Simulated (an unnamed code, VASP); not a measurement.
# GeS (GeS monolayer (from Pnma)) in two plane-wave programs, part 2 of 2

Wanted: the spread between two codes on one cell, functional and k mesh. Of the first pair: The structure shown is the start of the unnamed-code relaxation below; VASP solves that cell, so the two are compared at the walk's first step.

VASP 6.6.1 and the unnamed code.

So far: The structure; the unnamed code: relaxation, PBE; VASP: single point, PBE, start cell, pair 1.

## Step 3: VASP: single point, PBE, start cell, pair 1 (continued)

Level of this step: PBE; plane waves and PAW (Ge_d, S) (VASP).

Numbers of over 12 decimals in the logs are rounded to 6 here.

From OUTCAR (step 3):

```text
ion  position               nearest neighbor table
   1  0.000  0.000  0.411-   4 2.44   4 2.44   3 2.45
   2  0.500  0.500  0.503-   3 2.44   3 2.44   4 2.45
   3  0.870  0.000  0.493-   2 2.44   2 2.44   1 2.45
   4  0.370  0.500  0.422-   1 2.44   1 2.44   2 2.45

  LATTYP: Found a simple orthorhombic cell.
 ALAT       =     3.6460000000
 B/A-ratio  =     1.1791003840
 C/A-ratio  =     7.9983757543

 Subroutine GETGRP returns: Found  4 space group operations
 (whereof  2 operations were pure point group operations)

The static configuration has the point symmetry C_1h.
 The point group associated with its full space group is C_2v.

 Found     25 irreducible k-points:

   k-points           NKPTS =     25   k-points in BZ     NKDIM =     25   number of bands    NBANDS=     26

   dimension x,y,z NGX =    28 NGY =   24 NGZ =  196
   dimension x,y,z NGXF=    56 NGYF=   48 NGZF=  392

   ENCUT  =  410.0 eV  30.13 Ry    5.49 a.u.   7.10  6.02 48.15*2*pi/ulx,y,z

   NELECT =      40.0000    total number of electrons

 k-points in reciprocal lattice and weights: Automatic mesh
   0.00000000  0.00000000  0.00000000       0.014
   0.12500000  0.00000000  0.00000000       0.028
   0.25000000  0.00000000  0.00000000       0.028
   0.37500000  0.00000000  0.00000000       0.028
   0.50000000  0.00000000  0.00000000       0.014
   0.00000000  0.11111111  0.00000000       0.028
   0.12500000  0.11111111  0.00000000       0.056
   0.25000000  0.11111111  0.00000000       0.056
   0.37500000  0.11111111  0.00000000       0.056
[...]
0.37500000  0.44444444  0.00000000       0.056
   0.50000000  0.44444444  0.00000000       0.028

 dipolmoment           0.000000      0.000000     -0.000000 electrons x Angstroem

 average (electrostatic) potential at core
       1 -81.9878       2 -81.9878       3 -94.4234       4 -94.4234

 E-fermi :  -2.3716

 k-point     1 :       0.0000    0.0000    0.0000
  band No.  band energies     occupation
    ...
     16      -6.6439      2.00000
     17      -6.2048      2.00000
     18      -4.8286      2.00000
     19      -4.7642      2.00000
     20      -3.0964      2.00000
     21      -1.6468      0.00000
     22      -0.3128      0.00000
     23       0.3885      0.00000
     24       1.0817      0.00000
     25       1.4887      0.00000
    ...

 k-point     2 :       0.1250    0.0000    0.0000
  band No.  band energies     occupation
    ...
     16      -6.3483      2.00000
     17      -6.1293      2.00000
     18      -4.8298      2.00000
     19      -4.3724      2.00000
     20      -3.3553      2.00000
     21      -1.4393      0.00000
     22      -0.2009      0.00000
     23       0.0673      0.00000
     24       1.1960      0.00000
     25       1.2194      0.00000
    ...

 k-point     3 :       0.2500    0.0000    0.0000
  band No.  band energies     occupation
    ...
     16      -5.9149      2.00000
     17      -5.7002      2.00000
     18      -4.8639      2.00000
     19      -3.8817      2.00000
     20      -3.5924      2.00000
     21      -0.9808      0.00000
     22      -0.6497      0.00000
     23      -0.0142      0.00000
     24       0.7345      0.00000
     25       1.4471      0.00000
    ...

  Total        1.2687803      0.9020194     -0.5657917      0.0000000      0.0000000      0.0000000
  in kB        4.4472796      3.1617235     -1.9831912      0.0000000      0.0000000      0.0000000
  external PRESSURE =       1.8752706 kB  Pullay stress =       0.0000000 kB

  energy-cutoff  :      410.00
  volume of cell :      457.09
      direct lattice vectors                 reciprocal lattice vectors
     4.299000000  0.000000000  0.000000000     0.232612235  0.000000000  0.000000000
     0.000000000  3.646000000  0.000000000     0.000000000  0.274273176  0.000000000
     0.000000000  0.000000000 29.162078000     0.000000000  0.000000000  0.034291109

 POSITION                                       TOTAL-FORCE (eV/Angst)
 -----------------------------------------------------------------------------------
      0.00000      0.00000     12.00000        -0.182728      0.000000      0.119163
      2.14950      1.82300     14.68104        -0.182728      0.000000     -0.119163
      3.74013      0.00000     14.38338         0.182728      0.000000     -0.055560
      1.59063      1.82300     12.29766         0.182728      0.000000      0.055560
 -----------------------------------------------------------------------------------
    total drift:                                0.000585      0.000000     -0.000605

  FREE ENERGIE OF THE ION-ELECTRON SYSTEM (eV)
  ---------------------------------------------------
  free  energy   TOTEN  =       -18.1577938683 eV

  energy  without entropy=      -18.1577938683  energy(sigma->0) =      -18.15779387

 vacuum level on the upper side and lower side of the slab         1.738         1.738

 total charge
# of ion       s       p       d       tot
------------------------------------------
    1        1.314   0.809  10.033  12.156
    2        1.314   0.809  10.033  12.156
    3        1.351   2.349   0.000   3.700
    4        1.351   2.349   0.000   3.700
--------------------------------------------------
tot          5.330   6.314  20.067  31.712

[... 3 further parts left out ...]
```

## Step 4: Side by side

Known differences besides the potentials themselves: the unnamed code cuts the interaction across the vacuum, VASP repeats the sheet with a dipole correction (LDIPOL); the cutoff is 420 eV in the unnamed code and 410 eV in VASP. Total energies have different zeros and are not compared.

Forces (eV/Å; atoms numbered as in POSCAR):

```csv
atom,"unnamed code x, y, z","VASP x, y, z"
Ge1,"-0.178, 0.000, 0.118","-0.183, 0.000, 0.119"
Ge2,"-0.178, 0.000, -0.118","-0.183, 0.000, -0.119"
S3,"0.178, 0.000, -0.057","0.183, 0.000, -0.056"
S4,"0.178, 0.000, 0.057","0.183, 0.000, 0.056"
```

The forces differ by 3.1 meV/Å r.m.s., which is 2.6 % of the r.m.s. force of 0.118 eV/Å (both taken over all components). Where the cell holds vacuum, a pressure given here is an average over it and none of the material.

## Step 5: unnamed code: relaxation, PBE

This run makes the geometry at which the two programs are then compared.

The structure compared here is the end of the unnamed-code relaxation.

This is the run of step 2 again, met here at its other cell.

## Step 6: VASP: single point, PBE, relaxed cell, pair 2

The same cell, functional, mesh and smearing now go to VASP, with its own data sets.

Input file INCAR:

```
SYSTEM = GeS
PREC = Accurate
ENCUT = 410
EDIFF = 1E-06
NELM = 120
ISMEAR = -1
SIGMA = 0.02
LREAL = .FALSE.
ALGO = Normal
GGA = PE
NBANDS = 26
LORBIT = 11
LWAVE = .FALSE.
LCHARG = .FALSE.
ISIF = 2
LDIPOL = .TRUE.
IDIPOL = 3
DIPOL = 0.5 0.5 0.457
LVHAR = .TRUE.
LASPH = .TRUE.
GGA_COMPAT = .FALSE.
EFERMI = MIDGAP
NELMDL = -8
```

Input file POSCAR:

```
GeS
1.0
    4.5328758504      0.0000000000      0.0000000000
    0.0000000000      3.6368815337      0.0000000000
    0.0000000000      0.0000000000     29.1620779364
Ge S
2 2
Direct
    0.0041234552      0.0000000000      0.4133357694
    0.5041234552      0.5000000000      0.5015866877
    0.8658765448      0.0000000000      0.4936608048
    0.3658765448      0.5000000000      0.4212616523
```

Input file KPOINTS:

```
Automatic mesh
0
Gamma
8 9 1
0 0 0
```

PAW data sets: Ge_d and S (PBE family, release 64).

The run is started by

```
$ mpirun -np 1 vasp_std
```

The program printed:

```text
[... set-up lines as in an earlier step ...]
 entering main loop
       N       E                     dE             d eps       ncg     rms          rms(c)
DAV:   1     0.270173921888E+03    0.27017E+03   -0.16445E+04  1500   0.128E+03
DAV:   2     0.242322626199E+02   -0.24594E+03   -0.24127E+03  1770   0.266E+02
DAV:   3    -0.170769920156E+02   -0.41309E+02   -0.40924E+02  1938   0.126E+02
DAV:   4    -0.186454473100E+02   -0.15685E+01   -0.15627E+01  1560   0.305E+01
[...]
DAV:  24    -0.181932754843E+02   -0.67845E-05   -0.23350E-07  1118   0.129E-03    0.350E-04
DAV:  25    -0.181932769080E+02   -0.14237E-05   -0.21235E-08  1162   0.699E-04    0.209E-04
DAV:  26    -0.181932777372E+02   -0.82918E-06   -0.86755E-09  1050   0.495E-04
   1 F= -.18193278E+02 E0= -.18193278E+02  d E =-.918662E-21
```

Hardware: 1 MPI rank of Intel Xeon Platinum 8375C at 2.90GHz (Ice Lake), shared host.

Parts of OUTCAR (step 6):

```text
  Total       -0.0843117     -0.1360620     -0.1364810      0.0000000      0.0000000      0.0000000
  in kB       -0.2809812     -0.4534464     -0.4548427      0.0000000      0.0000000      0.0000000
  external PRESSURE =      -0.3964234 kB  Pullay stress =       0.0000000 kB

 POSITION                                       TOTAL-FORCE (eV/Angst)
 -----------------------------------------------------------------------------------
      0.01869      0.00000     12.05373        -0.009051      0.000000      0.002988
      2.28513      1.81844     14.62731        -0.009051      0.000000     -0.002988
      3.92491      0.00000     14.39617         0.009051      0.000000     -0.000530
      1.65847      1.81844     12.28487         0.009051      0.000000      0.000530
 -----------------------------------------------------------------------------------
    total drift:                               -0.002849     -0.000000      0.000070

  FREE ENERGIE OF THE ION-ELECTRON SYSTEM (eV)
  ---------------------------------------------------
  free  energy   TOTEN  =       -18.1932777372 eV

  energy  without entropy=      -18.1932777372  energy(sigma->0) =      -18.19327774

[... 1 part as in an earlier step ...]

[... 2 further parts left out ...]
[key lines of the parts left out:]
E-fermi :  -2.5282
```

## Step 7: Differences

The two programs side by side:

```csv
quantity,unnamed code,VASP,difference
gap on the k mesh (eV),1.827,1.832,-0.006
```

The largest component of a force difference here is 7 meV/Å. A gap on the mesh is an upper bound, since the band edges may lie between its points. Where the cell holds vacuum, a pressure given here is an average over it and none of the material.

## Step 8: Results

```json
{"r.m.s. force difference (single point, PBE, start cell, pair 1)": "3.1 meV/Å", "difference in gap on the k mesh (single point, PBE, relaxed cell, pair 2)": "-0.0056 eV"}
```

**Reading.** The r.m.s. force difference is 3.1 meV/Å (single point, PBE, start cell, pair 1), within the 12 meV/Å picked in this series as the mark of a large difference. Such differences can come from data sets, numerical settings and the points named under the comparisons, not from the functional's error against experiment.

[Lines on the potential files, build, host, timing and source positions are cut from VASP's logs without a mark.]

[Logs are printed without paths, hosts, clocks, repeated set-up lines and the standing remarks that a program may print on its own settings, such as how far it seeks lower states.]

[Hosts, paths, dates, database ids (printed as entryN), source tags and the programs' standing remarks are cut or masked in the printed files.]

[VASP runs that did not converge can be left out without a line of their own.]
